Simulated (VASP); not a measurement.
# Li2MgSiO4 (Pna2_1) in VASP: electric field gradients with r2SCAN

Aim: the electric field gradients of Li2MgSiO4 with r2SCAN.

All numbers are computed with VASP 6.6.1; they aren't measurements. Logs are shortened: lines on timing, memory, paths and dates and some standing lists are left out, and cuts for length are marked.

## Step 1: The structure

The structure is orthorhombic, space group Pna2_1 (No. 33). The conventional cell has a = 10.826 Å, b = 5.059 Å, c = 6.365 Å, α = 90.00°, β = 90.00°, γ = 90.00°. Around Li (site symmetry 1) lie 4 O at 1.97 to 2.03 Å. Li (site symmetry 1) has 4 O at 1.96 to 2.12 Å as nearest neighbours. Mg (site symmetry 1) has 4 O at 1.94 to 2.00 Å as nearest neighbours. Si (site symmetry 1) is surrounded by 4 O at 1.64 to 1.66 Å. O (site symmetry 1) is surrounded by 1 Si at 1.64 Å. O (site symmetry 1) is surrounded by 1 Si at 1.66 Å. O (site symmetry 1) has 1 Si at 1.64 Å as nearest neighbours. O (site symmetry 1) has 1 Si at 1.66 Å as nearest neighbours.

The cell comes from a database or a generator and needn't be the stable form of this composition.

## Step 2: Electric field gradients, r2SCAN

POSCAR reads:

```
Li2MgSiO4
1.0
   10.8259690000      0.0000000000      0.0000000000
    0.0000000000      5.0586600000      0.0000000000
    0.0000000000      0.0000000000      6.3652900000
Li Mg Si O
8 4 4 16
Direct
    0.3378470000      0.1934260000      0.0031450000
    0.1621530000      0.6934260000      0.5031450000
    0.6621530000      0.8065740000      0.5031450000
    0.8378470000      0.3065740000      0.0031450000
    0.0746680000      0.2932440000      0.2566750000
    0.4253320000      0.7932440000      0.7566750000
    0.9253320000      0.7067560000      0.7566750000
    0.5746680000      0.2067560000      0.2566750000
    0.6658820000      0.8091810000      0.9961550000
    0.8341180000      0.3091810000      0.4961550000
    0.3341180000      0.1908190000      0.4961550000
    0.1658820000      0.6908190000      0.9961550000
    0.0863420000      0.1879210000      0.7522790000
    0.4136580000      0.6879210000      0.2522790000
    0.9136580000      0.8120790000      0.2522790000
    0.5863420000      0.3120790000      0.7522790000
    0.4425100000      0.2100060000      0.7477130000
    0.0574900000      0.7100060000      0.2477130000
    0.5574900000      0.7899940000      0.2477130000
    0.9425100000      0.2899940000      0.7477130000
    0.1607520000      0.2941300000      0.5401900000
    0.3392480000      0.7941300000      0.0401900000
    0.8401980000      0.7023310000      0.4596170000
    0.6598020000      0.2023310000      0.9596170000
    0.0912650000      0.8607250000      0.7548850000
    0.4087350000      0.3607250000      0.2548850000
    0.9087350000      0.1392750000      0.2548850000
    0.5912650000      0.6392750000      0.7548850000
    0.1598020000      0.2976690000      0.9596170000
    0.3401980000      0.7976690000      0.4596170000
    0.8392480000      0.7058700000      0.0401900000
    0.6607520000      0.2058700000      0.5401900000
```

INCAR.step1 reads:

```
PREC     = Accurate       # precision mode
ENCUT    = 520            # plane-wave cutoff, eV
ISMEAR   = -1             # smearing method
SIGMA    = 0.02           # smearing width, eV
LREAL    = Auto         
LASPH    = True           # aspherical terms in the spheres
NELM     = 100            # most SCF steps
NBANDS   = 94             # bands
GGA      = PE             # functional
ALGO     = Normal         # electronic algorithm
EDIFF    = 1E-4           # SCF threshold, eV
LWAVE    = True           # write WAVECAR
LCHARG   = False          # write CHGCAR
```

INCAR.step2 reads:

```
PREC     = Accurate       # precision mode
ENCUT    = 520            # plane-wave cutoff, eV
EDIFF    = 1E-8           # SCF threshold, eV
ISMEAR   = -1             # smearing method
SIGMA    = 0.02           # smearing width, eV
LREAL    = Auto         
LASPH    = True           # aspherical terms in the spheres
NELM     = 100            # most SCF steps
ALGO     = Normal         # electronic algorithm
ISIF     = 2              # what is computed and relaxed
LWAVE    = False          # write WAVECAR
LCHARG   = False          # write CHGCAR
METAGGA  = R2SCAN         # meta-GGA
LMIXTAU  = True         
LEFG     = True         
NBANDS   = 94             # bands
ISTART   = 1
```

KPOINTS reads:

```
Automatic mesh
0
Gamma
  2 4 3
```

Potentials or basis: VASP PAW PBE potentials, release 64 (Li_sv, Mg, Si, O).

Run with:

```console
> cat potpaw_PBE.64/Li_sv/POTCAR potpaw_PBE.64/Mg/POTCAR potpaw_PBE.64/Si/POTCAR potpaw_PBE.64/O/POTCAR > POTCAR
> cp INCAR.step1 INCAR
> mpirun -np 1 vasp_std > vasp.out
> cp INCAR.step2 INCAR
> mpirun -np 1 vasp_std > vasp.out
```

OUTCAR:

```text
PREC = Accurate
   ENCUT = 520
   EDIFF = 1E-8
   ISMEAR = -1
   LREAL = Auto
   LASPH = True
   NELM = 100
   ISIF = 2
   METAGGA = R2SCAN
   ISTART = 1

 ion  position               nearest neighbor table
   1  0.338  0.193  0.003-  26 1.97  17 1.98  29 2.02  22 2.03  12 3.13
   2  0.162  0.693  0.503-  25 1.97  18 1.98  30 2.02  21 2.03  11 3.13
   3  0.662  0.807  0.503-  28 1.97  19 1.98  23 2.02  32 2.03  10 3.13
   4  0.838  0.307  0.003-  27 1.97  20 1.98  24 2.02  31 2.03   9 3.13
   5  0.075  0.293  0.257-  27 1.96  21 2.03  29 2.10  18 2.12  12 2.79  10 3.02
   6  0.425  0.793  0.757-  28 1.96  22 2.03  30 2.10  17 2.12  11 2.79   9 3.02
   7  0.925  0.707  0.757-  25 1.96  31 2.03  23 2.10  20 2.12  10 2.79  12 3.02
   8  0.575  0.207  0.257-  26 1.96  32 2.03  24 2.10  19 2.12   9 2.79  11 3.02
   9  0.666  0.809  0.996-  28 1.94  31 1.97  19 1.99  24 2.00   8 2.79   6 3.02  16 3.08  16 3.10
                             4 3.13  15 3.14  14 3.24
  10  0.834  0.309  0.496-  27 1.94  32 1.97  20 1.99  23 2.00   7 2.79   5 3.02  15 3.08  15 3.10
                             3 3.13  16 3.14  13 3.24
  11  0.334  0.191  0.496-  26 1.94  21 1.97  17 1.99  30 2.00   6 2.79   8 3.02  14 3.08  14 3.10
                             2 3.13  13 3.14  16 3.24
  12  0.166  0.691  0.996-  25 1.94  22 1.97  18 1.99  29 2.00   5 2.79   7 3.02  13 3.08  13 3.10
                             1 3.13  14 3.14  15 3.24
  13  0.086  0.188  0.752-  29 1.64  20 1.64  25 1.66  21 1.66  12 3.08  12 3.10  11 3.14  10 3.24
[... 9 lines left out ...]
  19  0.557  0.790  0.248-  14 1.64   3 1.98   9 1.99   8 2.12
  20  0.943  0.290  0.748-  13 1.64   4 1.98  10 1.99   7 2.12
  21  0.161  0.294  0.540-  13 1.66  11 1.97   5 2.03   2 2.03
  22  0.339  0.794  0.040-  14 1.66  12 1.97   6 2.03   1 2.03
[... 8 lines left out ...]
  31  0.839  0.706  0.040-  15 1.66   9 1.97   7 2.03   4 2.03
  32  0.661  0.206  0.540-  16 1.66  10 1.97   8 2.03   3 2.03

  LATTYP: Found a simple orthorhombic cell.
 ALAT       =     5.0586600000
 B/A-ratio  =     1.2582956751
 C/A-ratio  =     2.1400863074

  Lattice vectors:

 A1 = (   0.0000000000,   5.0586600000,   0.0000000000)
 A2 = (   0.0000000000,   0.0000000000,   6.3652900000)
 A3 = (  10.8259690000,   0.0000000000,   0.0000000000)

Analysis of symmetry for initial positions (statically):
=====================================================================
 Subroutine PRICEL returns:
 Original cell was already a primitive cell.

 Routine SETGRP: Setting up the symmetry group for a
 simple orthorhombic supercell.

[... 1273 lines left out ...]
  -------------------------------------------------------------------------------------
  Total      -10.8144524     -9.6787014     -8.1922553      0.0000000      0.0000000      0.0000000
  in kB      -49.7043788    -44.4843458    -37.6524807      0.0000000      0.0000000      0.0000000
  external PRESSURE =     -43.9470684 kB  Pullay stress =       0.0000000 kB

 VOLUME and BASIS-vectors are now :
 -----------------------------------------------------------------------------
  energy-cutoff  :      520.00
  volume of cell :      348.59
      direct lattice vectors                 reciprocal lattice vectors
    10.825969000  0.000000000  0.000000000     0.092370484  0.000000000  0.000000000
     0.000000000  5.058660000  0.000000000     0.000000000  0.197680809  0.000000000
     0.000000000  0.000000000  6.365290000     0.000000000  0.000000000  0.157102033

 POSITION                                       TOTAL-FORCE (eV/Angst)
 -----------------------------------------------------------------------------------
      3.65752      0.97848      0.02002         0.035145     -0.073700     -0.083632
      1.75546      3.50781      3.20266        -0.035145     -0.073700     -0.083632
      7.16845      4.08018      3.20266        -0.035145      0.073700     -0.083632
      9.07051      1.55085      0.02002         0.035145      0.073700     -0.083632
      0.80835      1.48342      1.63381        -0.020895      0.044256     -0.008901
      4.60463      4.01275      4.81646         0.020895      0.044256     -0.008901
[... 24 lines left out ...]
      9.08567      3.57076      0.25582         0.105408      0.157884      0.114550
      7.15328      1.04143      3.43847        -0.105408      0.157884      0.114550
 -----------------------------------------------------------------------------------
    total drift:                                0.000000     -0.000000      0.028516

  FREE ENERGIE OF THE ION-ELECTRON SYSTEM (eV)
  ---------------------------------------------------
  free  energy   TOTEN  =      -257.1506736877 eV

  energy  without entropy=     -257.1506736877  energy(sigma->0) =     -257.15067369

 Electric field gradients (V/A^2)
---------------------------------------------------------------------
 ion       V_xx      V_yy      V_zz      V_xy      V_xz      V_yz
---------------------------------------------------------------------
   1      -0.289     0.117     0.172     0.041     0.121    -0.063
   2      -0.289     0.117     0.172    -0.041    -0.121    -0.063
   3      -0.289     0.117     0.172     0.041    -0.121     0.063
   4      -0.289     0.117     0.172    -0.041     0.121     0.063
   5       0.313     0.380    -0.693    -0.296    -0.312    -0.083
   6       0.313     0.380    -0.693     0.296     0.312    -0.083
[... 24 lines left out ...]
  31      -0.225   -21.067    21.292     8.578    31.407    17.840
  32      -0.225   -21.067    21.292    -8.578   -31.407    17.840
---------------------------------------------------------------------

 Electric field gradients after diagonalization (V/A^2)
 (convention: |V_zz| > |V_xx| > |V_yy|)
----------------------------------------------------------------------
 ion       V_xx      V_yy      V_zz     asymmetry (V_yy - V_xx)/ V_zz
----------------------------------------------------------------------
   1       0.227     0.099    -0.326       0.395
   2       0.227     0.099    -0.326       0.395
   3       0.227     0.099    -0.326       0.395
   4       0.227     0.099    -0.326       0.395
   5       0.662     0.143    -0.805       0.645
   6       0.662     0.143    -0.805       0.645
[... 24 lines left out ...]
  31     -28.362   -20.798    49.160       0.154
  32     -28.362   -20.798    49.160       0.154
----------------------------------------------------------------------

           NMR quadrupolar parameters

 Cq : quadrupolar parameter    Cq=e*Q*V_zz/h
 eta: asymmetry parameters     (V_yy - V_xx)/ V_zz
 Q  : nuclear electric quadrupole moment in mb (millibarn)
----------------------------------------------------------------------
 ion       Cq(MHz)       eta       Q (mb)
----------------------------------------------------------------------
   1      -0.001       0.395       1.000
   2      -0.001       0.395       1.000
   3      -0.001       0.395       1.000
   4      -0.001       0.395       1.000
   5      -0.002       0.645       1.000
   6      -0.002       0.645       1.000
[... 24 lines left out ...]
  31       0.119       0.154       1.000
  32       0.119       0.154       1.000
----------------------------------------------------------------------
```

Wall time 28 min (1 thread of Intel Xeon Platinum 8488C (Sapphire Rapids), shared host); peak memory 0.59 GiB.

What came out:

* Free energy: -257.1507 eV
* Largest force: 0.564 eV/Å
* Band gap on the k mesh: 5.44 eV, indirect (least direct gap 5.46 eV)

Forces on the atoms (eV/Å):
```
Li   0.035 -0.074 -0.084
Li  -0.035 -0.074 -0.084
Li  -0.035  0.074 -0.084
Li   0.035  0.074 -0.084
Li  -0.021  0.044 -0.009
Li   0.021  0.044 -0.009
Li   0.021 -0.044 -0.009
Li  -0.021 -0.044 -0.009
Mg   0.042  0.076  0.339
Mg  -0.042  0.076  0.339
Mg  -0.042 -0.076  0.339
Mg   0.042 -0.076  0.339
Si   0.079 -0.145 -0.539
Si  -0.079 -0.145 -0.539
Si  -0.079  0.145 -0.539
Si   0.079  0.145 -0.539
O    0.041 -0.042 -0.148
O   -0.041 -0.042 -0.148
O   -0.041  0.042 -0.148
O    0.041  0.042 -0.148
O   -0.105 -0.158  0.115
O    0.105 -0.158  0.115
O    0.024 -0.216  0.366
O   -0.024 -0.216  0.366
O   -0.090  0.300 -0.040
O    0.090  0.300 -0.040
O    0.090 -0.300 -0.040
O   -0.090 -0.300 -0.040
O   -0.024  0.216  0.366
O    0.024  0.216  0.366
O    0.105  0.158  0.115
O   -0.105  0.158  0.115
```

Electric field gradients, principal values (V/Å²):
| atom | Vxx | Vyy | Vzz |
| --- | --- | --- | --- |
| 1 Li | 0.099 | 0.227 | -0.326 |
| 2 Li | 0.099 | 0.227 | -0.326 |
| 3 Li | 0.099 | 0.227 | -0.326 |
| 4 Li | 0.099 | 0.227 | -0.326 |
| 5 Li | 0.143 | 0.662 | -0.805 |
| 6 Li | 0.143 | 0.662 | -0.805 |
| 7 Li | 0.143 | 0.662 | -0.805 |
| 8 Li | 0.143 | 0.662 | -0.805 |
| 9 Mg | -3.277 | -6.701 | 9.978 |
| 10 Mg | -3.277 | -6.701 | 9.978 |
| 11 Mg | -3.277 | -6.701 | 9.978 |
| 12 Mg | -3.277 | -6.701 | 9.978 |
| 13 Si | 1.589 | 6.432 | -8.020 |
| 14 Si | 1.589 | 6.432 | -8.020 |
| 15 Si | 1.589 | 6.432 | -8.020 |
| 16 Si | 1.589 | 6.432 | -8.020 |
| 17 O | -20.770 | -28.659 | 49.429 |
| 18 O | -20.770 | -28.659 | 49.429 |
| 19 O | -20.770 | -28.659 | 49.429 |
| 20 O | -20.770 | -28.659 | 49.429 |
| 21 O | -20.798 | -28.362 | 49.160 |
| 22 O | -20.798 | -28.362 | 49.160 |
| 23 O | -13.945 | -29.662 | 43.606 |
| 24 O | -13.945 | -29.662 | 43.606 |
| 25 O | -21.787 | -25.406 | 47.193 |
| 26 O | -21.787 | -25.406 | 47.193 |
| 27 O | -21.787 | -25.406 | 47.193 |
| 28 O | -21.787 | -25.406 | 47.193 |
| 29 O | -13.945 | -29.662 | 43.606 |
| 30 O | -13.945 | -29.662 | 43.606 |
| 31 O | -20.798 | -28.362 | 49.160 |
| 32 O | -20.798 | -28.362 | 49.160 |

Caveat: the cutoff is under 1.25 times the usual one of these potentials, so pressure, stress and relaxed cells hold a basis-set (Pulay) error; the PAW data sets were made with another functional, which shifts forces and pressure a little; an odd mesh through Γ misses points on the zone boundary, where band edges often lie.
